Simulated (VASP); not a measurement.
# EuMn2P2 (P-3m1) in VASP: single point with PBEsol

Aim: the single point of EuMn2P2 with PBEsol.

Everything below comes from runs of VASP 6.6.1. Logs are shortened: lines on timing, memory, paths and dates and some standing lists are left out, and cuts for length are marked.

### Step 1. The cell of the first run

It takes space group P-3m1 (No. 164, trigonal). The conventional cell has a = 3.910 Å, b = 3.910 Å, c = 6.914 Å, α = 90.00°, β = 90.00°, γ = 120.00°. Within 4.0 Å of Eu (site symmetry -3m) lie 6 P at 2.97 Å and 6 Mn at 3.48 Å and 6 Eu at 3.91 Å. Mn (site symmetry 3m) has 4 P at 2.34 to 2.37 Å and 3 Mn at 2.78 Å within 3.1 Å. P (site symmetry 3m) has 4 Mn at 2.34 to 2.37 Å and 3 Eu at 2.97 Å within 3.1 Å.

### Step 2. Single point, PBEsol, collinear spin, ferromagnetic start

Contents of INCAR:

```
PREC = Accurate
ENCUT = 520
EDIFF = 1E-7
ISMEAR = -1
SIGMA = 0.15
LREAL = F
LASPH = T
NELM = 150
ALGO = Normal
ISIF = 2
LWAVE = F
LCHARG = F
ISPIN = 2
MAGMOM = 7 4 4 0 0
LORBIT = 11
LMAXMIX = 6
GGA = PS
NBANDS = 38
```

Contents of KPOINTS:

```
regular mesh
0
Gamma
  7 7 4
```

Contents of POSCAR:

```
EuMn2P2
1.0
    3.9098510000      0.0000000000      0.0000000000
   -1.9549255000      3.3860302910      0.0000000000
    0.0000000000      0.0000000000      6.9139210000
Eu Mn P
1 2 2
Direct
    0.0000000000      0.0000000000      0.0000000000
    0.6666666667      0.3333333333      0.6167800000
    0.3333333333      0.6666666667      0.3832200000
    0.6666666667      0.3333333333      0.2785200000
    0.3333333333      0.6666666667      0.7214800000
```

Potentials or basis: VASP PAW PBE potentials, release 64 (Eu, Mn_pv, P).

Run with:

```sh
cat potpaw_PBE.64/Eu/POTCAR potpaw_PBE.64/Mn_pv/POTCAR potpaw_PBE.64/P/POTCAR > POTCAR
mpirun -np 1 vasp_std > vasp.out
```

OUTCAR:

```text
PREC = Accurate
   ENCUT = 520
   EDIFF = 1E-7
   ISMEAR = -1
   LREAL = F
   LASPH = T
   NELM = 150
   ISIF = 2
   ISPIN = 2
   LORBIT = 11
   GGA = PS

 ion  position               nearest neighbor table
   1  0.000  0.000  0.000-   4 2.97   5 2.97   5 2.97   4 2.97   4 2.97   5 2.97
   2  0.667  0.333  0.617-   4 2.34   5 2.37   5 2.37   5 2.37   3 2.78   3 2.78   3 2.78
   3  0.333  0.667  0.383-   5 2.34   4 2.37   4 2.37   4 2.37   2 2.78   2 2.78   2 2.78
   4  0.667  0.333  0.279-   2 2.34   3 2.37   3 2.37   3 2.37   1 2.97   1 2.97   1 2.97
   5  0.333  0.667  0.721-   3 2.34   2 2.37   2 2.37   2 2.37   1 2.97   1 2.97   1 2.97

  LATTYP: Found a hexagonal cell.
 ALAT       =     3.9098510000
 C/A-ratio  =     1.7683336270

  Lattice vectors:

 A1 = (   3.9098510000,   0.0000000000,   0.0000000000)
 A2 = (  -1.9549255000,   3.3860302910,   0.0000000000)
 A3 = (   0.0000000000,   0.0000000000,   6.9139210000)

Analysis of symmetry for initial positions (statically):
=====================================================================
 Subroutine PRICEL returns:
 Original cell was already a primitive cell.

 Routine SETGRP: Setting up the symmetry group for a
 hexagonal supercell.

 Subroutine GETGRP returns: Found 12 space group operations
 (whereof 12 operations were pure point group operations)
 out of a pool of 24 trial point group operations.

The static configuration has the point symmetry D_3d.

Analysis of symmetry for dynamics (positions and initial velocities):
=====================================================================
 Subroutine PRICEL returns:
 Original cell was already a primitive cell.

 Routine SETGRP: Setting up the symmetry group for a
 hexagonal supercell.

 Subroutine GETGRP returns: Found 12 space group operations
 (whereof 12 operations were pure point group operations)
 out of a pool of 24 trial point group operations.

The dynamic configuration has the point symmetry D_3d.

Analysis of structural, dynamic, and magnetic symmetry:
=====================================================================
 Subroutine PRICEL returns:
 Original cell was already a primitive cell.

 Routine SETGRP: Setting up the symmetry group for a
 hexagonal supercell.

 Subroutine GETGRP returns: Found 12 space group operations
 (whereof 12 operations were pure point group operations)
 out of a pool of 24 trial point group operations.

The overall configuration has the point symmetry D_3d.

 Subroutine INISYM returns: Found 12 space group operations
 (whereof 12 operations are pure point group operations),
 and found     1 'primitive' translations

----------------------------------------------------------------------------------------

                                     Primitive cell

  volume of cell :      91.5325

  direct lattice vectors                    reciprocal lattice vectors
     3.909851000  0.000000000  0.000000000     0.255764222  0.147665543  0.000000000
    -1.954925500  3.386030291  0.000000000     0.000000000  0.295331085  0.000000000
     0.000000000  0.000000000  6.913921000     0.000000000  0.000000000  0.144635728

  length of vectors
     3.909851000  3.909851000  6.913921000     0.295331085  0.295331085  0.144635728

  position of ions in fractional coordinates (direct lattice)
     0.000000000  0.000000000  0.000000000
     0.666666667  0.333333333  0.616780000
     0.333333333  0.666666667  0.383220000
     0.666666667  0.333333333  0.278520000
     0.333333333  0.666666667  0.721480000

  ion indices of the primitive-cell ions
   primitive index   ion index
                 1           1
                 2           2
                 3           3
                 4           4
                 5           5

----------------------------------------------------------------------------------------

 KPOINTS: regular mesh

Automatic generation of k-mesh.
 Grid dimensions read from file:
 generate k-points for:    7    7    4

 Generating k-lattice:

  Cartesian coordinates                     Fractional coordinates (reciprocal lattice)
     0.036537746  0.021095078  0.000000000     0.142857143 -0.000000000  0.000000000
     0.000000000  0.042190155  0.000000000     0.000000000  0.142857143  0.000000000
     0.000000000  0.000000000  0.036158932     0.000000000  0.000000000  0.250000000

  Length of vectors
     0.042190155  0.042190155  0.036158932

  Shift w.r.t. Gamma in fractional coordinates (k-lattice)
     0.000000000  0.000000000  0.000000000

 Subroutine IBZKPT returns following result:
 ===========================================

 Found     28 irreducible k-points:

 Following reciprocal coordinates:
            Coordinates               Weight
  0.000000  0.000000  0.000000      1.000000
  0.142857  0.000000  0.000000      6.000000
  0.285714  0.000000  0.000000      6.000000
  0.428571  0.000000  0.000000      6.000000
  0.142857  0.142857  0.000000      6.000000
  0.285714  0.142857  0.000000     12.000000
[... 16 lines left out ...]
  0.285714  0.000000  0.500000      6.000000
  0.428571  0.000000  0.500000      6.000000
 [... further k-points ...]
   k-points           NKPTS =     28   k-points in BZ     NKDIM =     28   number of bands    NBANDS=     38
   number of dos      NEDOS =    301   number of ions     NIONS =      5
   total plane-waves  NPLWV =  48600
   dimension x,y,z NGX =    30 NGY =   30 NGZ =   54
   dimension x,y,z NGXF=    60 NGYF=   60 NGZF=  108
   ions per type =               1   2   2
   NGX,Y,Z   is equivalent  to a cutoff of  12.76, 12.76, 12.98 a.u.
   NGXF,Y,Z  is equivalent  to a cutoff of  25.51, 25.51, 25.97 a.u.
 SYSTEM =  unknown system
   PREC   = accura    normal or accurate (medium, high low for compatibility)
   ISTART =      0    job   : 0-new  1-cont  2-samecut
   ICHARG =      2    charge: 1-file 2-atom 10-const
   ISPIN  =      2    spin polarized calculation?
   LNONCOLLINEAR =      F non collinear calculations
   LSORBIT =      F    spin-orbit coupling
   LASPH  =      T    aspherical Exc in radial PAW
   ENCUT  =  520.0 eV  38.22 Ry    6.18 a.u.   7.27  7.27 12.86*2*pi/ulx,y,z
   NELM   =    150;   NELMIN=  2; NELMDL= -5     # of ELM steps
   EDIFF  = 0.1E-06   stopping-criterion for ELM
   LREAL  =      F    real-space projection
   EDIFFG = 0.1E-05   stopping-criterion for IOM
   NSW    =      0    number of steps for IOM
   IBRION =     -1    ionic relax: 0-MD 1-quasi-New 2-CG
   NFREE  =      0    steps in history (QN), initial steepest desc. (CG)
   ISIF   =      2    stress and relaxation
   ISYM   =      2    0-nonsym 1-usesym 2-fastsym
   POTIM  = 0.5000    time-step for ionic-motion
   TEBEG  =    0.0;   TEEND  =   0.0 temperature during run
   PSTRESS=    0.0 pullay stress
   NELECT =      53.0000    total number of electrons
   NUPDOWN=      -1.0000    fix difference up-down
   EMIN   =  10.00;   EMAX   =-10.00  energy-range for DOS
   EFERMI =   0.00;   METHOD = LEGACY
   ISMEAR =    -1;   SIGMA  =   0.15  broadening in eV -4-tet -1-fermi 0-gaus
   EFERMI_NEDOS =   21; number of points for ismear=-14 and -15
   IALGO  =     38    algorithm
   IMIX   =      4    mixing-type and parameters
     AMIX     =   0.40;   BMIX     =  1.00
     AMIX_MAG =   1.60;   BMIX_MAG =  1.00
  volume/ion in A,a.u.               =      18.31       123.54
  Fermi-wavevector in a.u.,A,eV,Ry     =   1.364504  2.578540 25.332313  1.861872
  Thomas-Fermi vector in A             =   2.490814
   LORBIT       =     11    0 simple, 1 ext, 2 COOP (PROOUT), +10 PAW based schemes
   GGA     = PS    functional components
   LHFCALC =     F    Hartree Fock is set to
   AEXX    =    0.0000 exact exchange contribution
   IVDW    =     0    specifies the selected vdW correction
   LEPSILON=     F    determine dielectric tensor
   LRPA    =     F    only Hartree local field effects (RPA)
 spin polarized calculation
  energy-cutoff  :      520.00
  volume of cell :       91.53
 maximum number of plane-waves:      2498
 NGX is ok and might be reduce to    30
   NGX = 15   NGY = 15   NGZ = 25

 number of electron      53.0000009 magnetization      11.2917732

 Free energy of the ion-electron system (eV)
  ---------------------------------------------------
  ext. energy  EPLUGINS =         0.00000000
  ---------------------------------------------------
  free energy    TOTEN  =       -46.46860243 eV

  energy without entropy =      -46.06028854  energy(sigma->0) =      -46.26444548

 E-fermi :   5.8673     XC(G=0): -11.1041

 val. band max:        5.8366138846   @ k =   0.4286   0.1429   0.2500
 cond. band min:       5.8906116503   @ k =   0.2857   0.0000   0.5000
 fundamental gap:      0.0539977657
 Fermi energy:         5.8673216304

 spin component 1

 k-point     1 :       0.0000    0.0000    0.0000
  band No.  band energies     occupation
      1     -43.0491      1.00000
      2     -43.0491      1.00000
      3     -42.9974      1.00000
      4     -42.9974      1.00000
      5     -42.8749      1.00000
      6     -42.8238      1.00000
[... 30 lines left out ...]
     37       8.7502      0.00000
     38       8.7559      0.00000
[... 941 lines left out ...]
     37       9.7478      0.00000
     38      10.1138      0.00000

 [... further k-points ...]

 spin component 2

 k-point     1 :       0.0000    0.0000    0.0000
  band No.  band energies     occupation
      1     -40.6516      1.00000
      2     -40.5951      1.00000
      3     -40.5661      1.00000
      4     -40.5661      1.00000
      5     -40.5081      1.00000
      6     -40.5081      1.00000
[... 30 lines left out ...]
     37      10.4094      0.00000
     38      10.4094      0.00000
[... 941 lines left out ...]
     37      10.8982      0.00000
     38      11.1540      0.00000

 [... further k-points ...]
[... 5 lines left out ...]
  --------------------------------------------------------------------------------------
  -------------------------------------------------------------------------------------
  Total       -5.4138374     -5.4138374     -5.8234886     -0.0000000      0.0000000      0.0000000
  in kB      -94.7633341    -94.7633341   -101.9338326     -0.0000000      0.0000000      0.0000000
  external PRESSURE =     -97.1535003 kB  Pullay stress =       0.0000000 kB

 VOLUME and BASIS-vectors are now :
 -----------------------------------------------------------------------------
  energy-cutoff  :      520.00
  volume of cell :       91.53
      direct lattice vectors                 reciprocal lattice vectors
     3.909851000  0.000000000  0.000000000     0.255764222  0.147665543  0.000000000
    -1.954925500  3.386030291  0.000000000     0.000000000  0.295331085  0.000000000
     0.000000000  0.000000000  6.913921000     0.000000000  0.000000000  0.144635728

 POSITION                                       TOTAL-FORCE (eV/Angst)
 -----------------------------------------------------------------------------------
      0.00000      0.00000      0.00000        -0.000000      0.000000      0.000000
      1.95493      1.12868      4.26437         0.000000     -0.000000     -0.221847
     -0.00000      2.25735      2.64955        -0.000000      0.000000      0.221847
      1.95493      1.12868      1.92567         0.000000     -0.000000      0.579198
     -0.00000      2.25735      4.98826         0.000000      0.000000     -0.579198
 -----------------------------------------------------------------------------------
    total drift:                                0.000000      0.000000      0.000000

  FREE ENERGIE OF THE ION-ELECTRON SYSTEM (eV)
  ---------------------------------------------------
  free  energy   TOTEN  =       -46.4686024310 eV

  energy  without entropy=      -46.0602885354  energy(sigma->0) =      -46.26444548

 total charge

# of ion       s       p       d       f       tot
--------------------------------------------------
    1        2.032   5.711   0.460   6.469  14.671
    2        0.305   6.283   5.120   0.000  11.708
    3        0.305   6.283   5.120   0.000  11.708
    4        1.015   1.485   0.000   0.000   2.500
    5        1.015   1.485   0.000   0.000   2.500
--------------------------------------------------
tot          4.673  21.248  10.699   6.469  43.089

 magnetization (x)

# of ion       s       p       d       f       tot
--------------------------------------------------
    1       -0.010  -0.096   0.090   6.426   6.410
    2        0.016   0.021   2.255   0.000   2.291
    3        0.016   0.021   2.255   0.000   2.291
    4       -0.011  -0.103   0.000   0.000  -0.113
    5       -0.011  -0.103   0.000   0.000  -0.113
--------------------------------------------------
tot         -0.000  -0.259   4.600   6.426  10.766
```

It took 6.7 min on 1 thread of Intel Xeon Platinum 8559C (Emerald Rapids), shared host; peak memory 0.37 GiB.

What came out:

```yaml
Free_energy: -46.4686 eV
Pressure: -9.7 GPa
Largest_force: 0.579 eV/Å
Net_moment: 11.29 μB per cell
Site_moments: Eu +6.41; Mn +2.29; P -0.11 μB
Valence_electrons_inside_the_program's_atomic_spheres: Eu 14.67; Mn 11.71; P 2.50
```

Forces on the atoms (eV/Å):
```
Eu   0.000  0.000  0.000
Mn   0.000  0.000 -0.222
Mn   0.000  0.000  0.222
P    0.000  0.000  0.579
P    0.000  0.000 -0.579
```

Stress tensor (GPa, compression positive):
```
 -9.48   0.00   0.00
  0.00  -9.48   0.00
  0.00   0.00 -10.19
```

Levels at points of the mesh, in eV from the Fermi level:
Spin up:
| k point | band 30 | band 31 | band 32 | band 33 | band 34 | band 35 |
| --- | --- | --- | --- | --- | --- | --- |
| (0.00, 0.00, 0.00) | -0.42 | 0.64 | 0.64 | 1.12 | 2.13 | 2.42 |
| (0.00, 0.00, 0.50) | -0.48 | -0.20 | 0.65 | 0.65 | 1.80 | 1.80 |
Spin down:
```csv
k point,band 18,band 19,band 20,band 21,band 22,band 23,band 24,band 25
"(0.00, 0.00, 0.00)",-2.74,-0.56,-0.56,0.68,0.92,0.92,1.94,2.21
"(0.00, 0.00, 0.50)",-2.54,-0.35,-0.35,0.66,0.66,0.83,1.01,1.76
```

Caveat: the cell stands under tension; the PAW data sets were made with another functional, which shifts forces and pressure a little; spin-orbit coupling is left out, which moves the levels of the heavy elements; semilocal functionals describe open f shells poorly, which spoils levels, moments and volumes; only a ferromagnetic start was run, and an antiferromagnetic order may lie lower in energy.
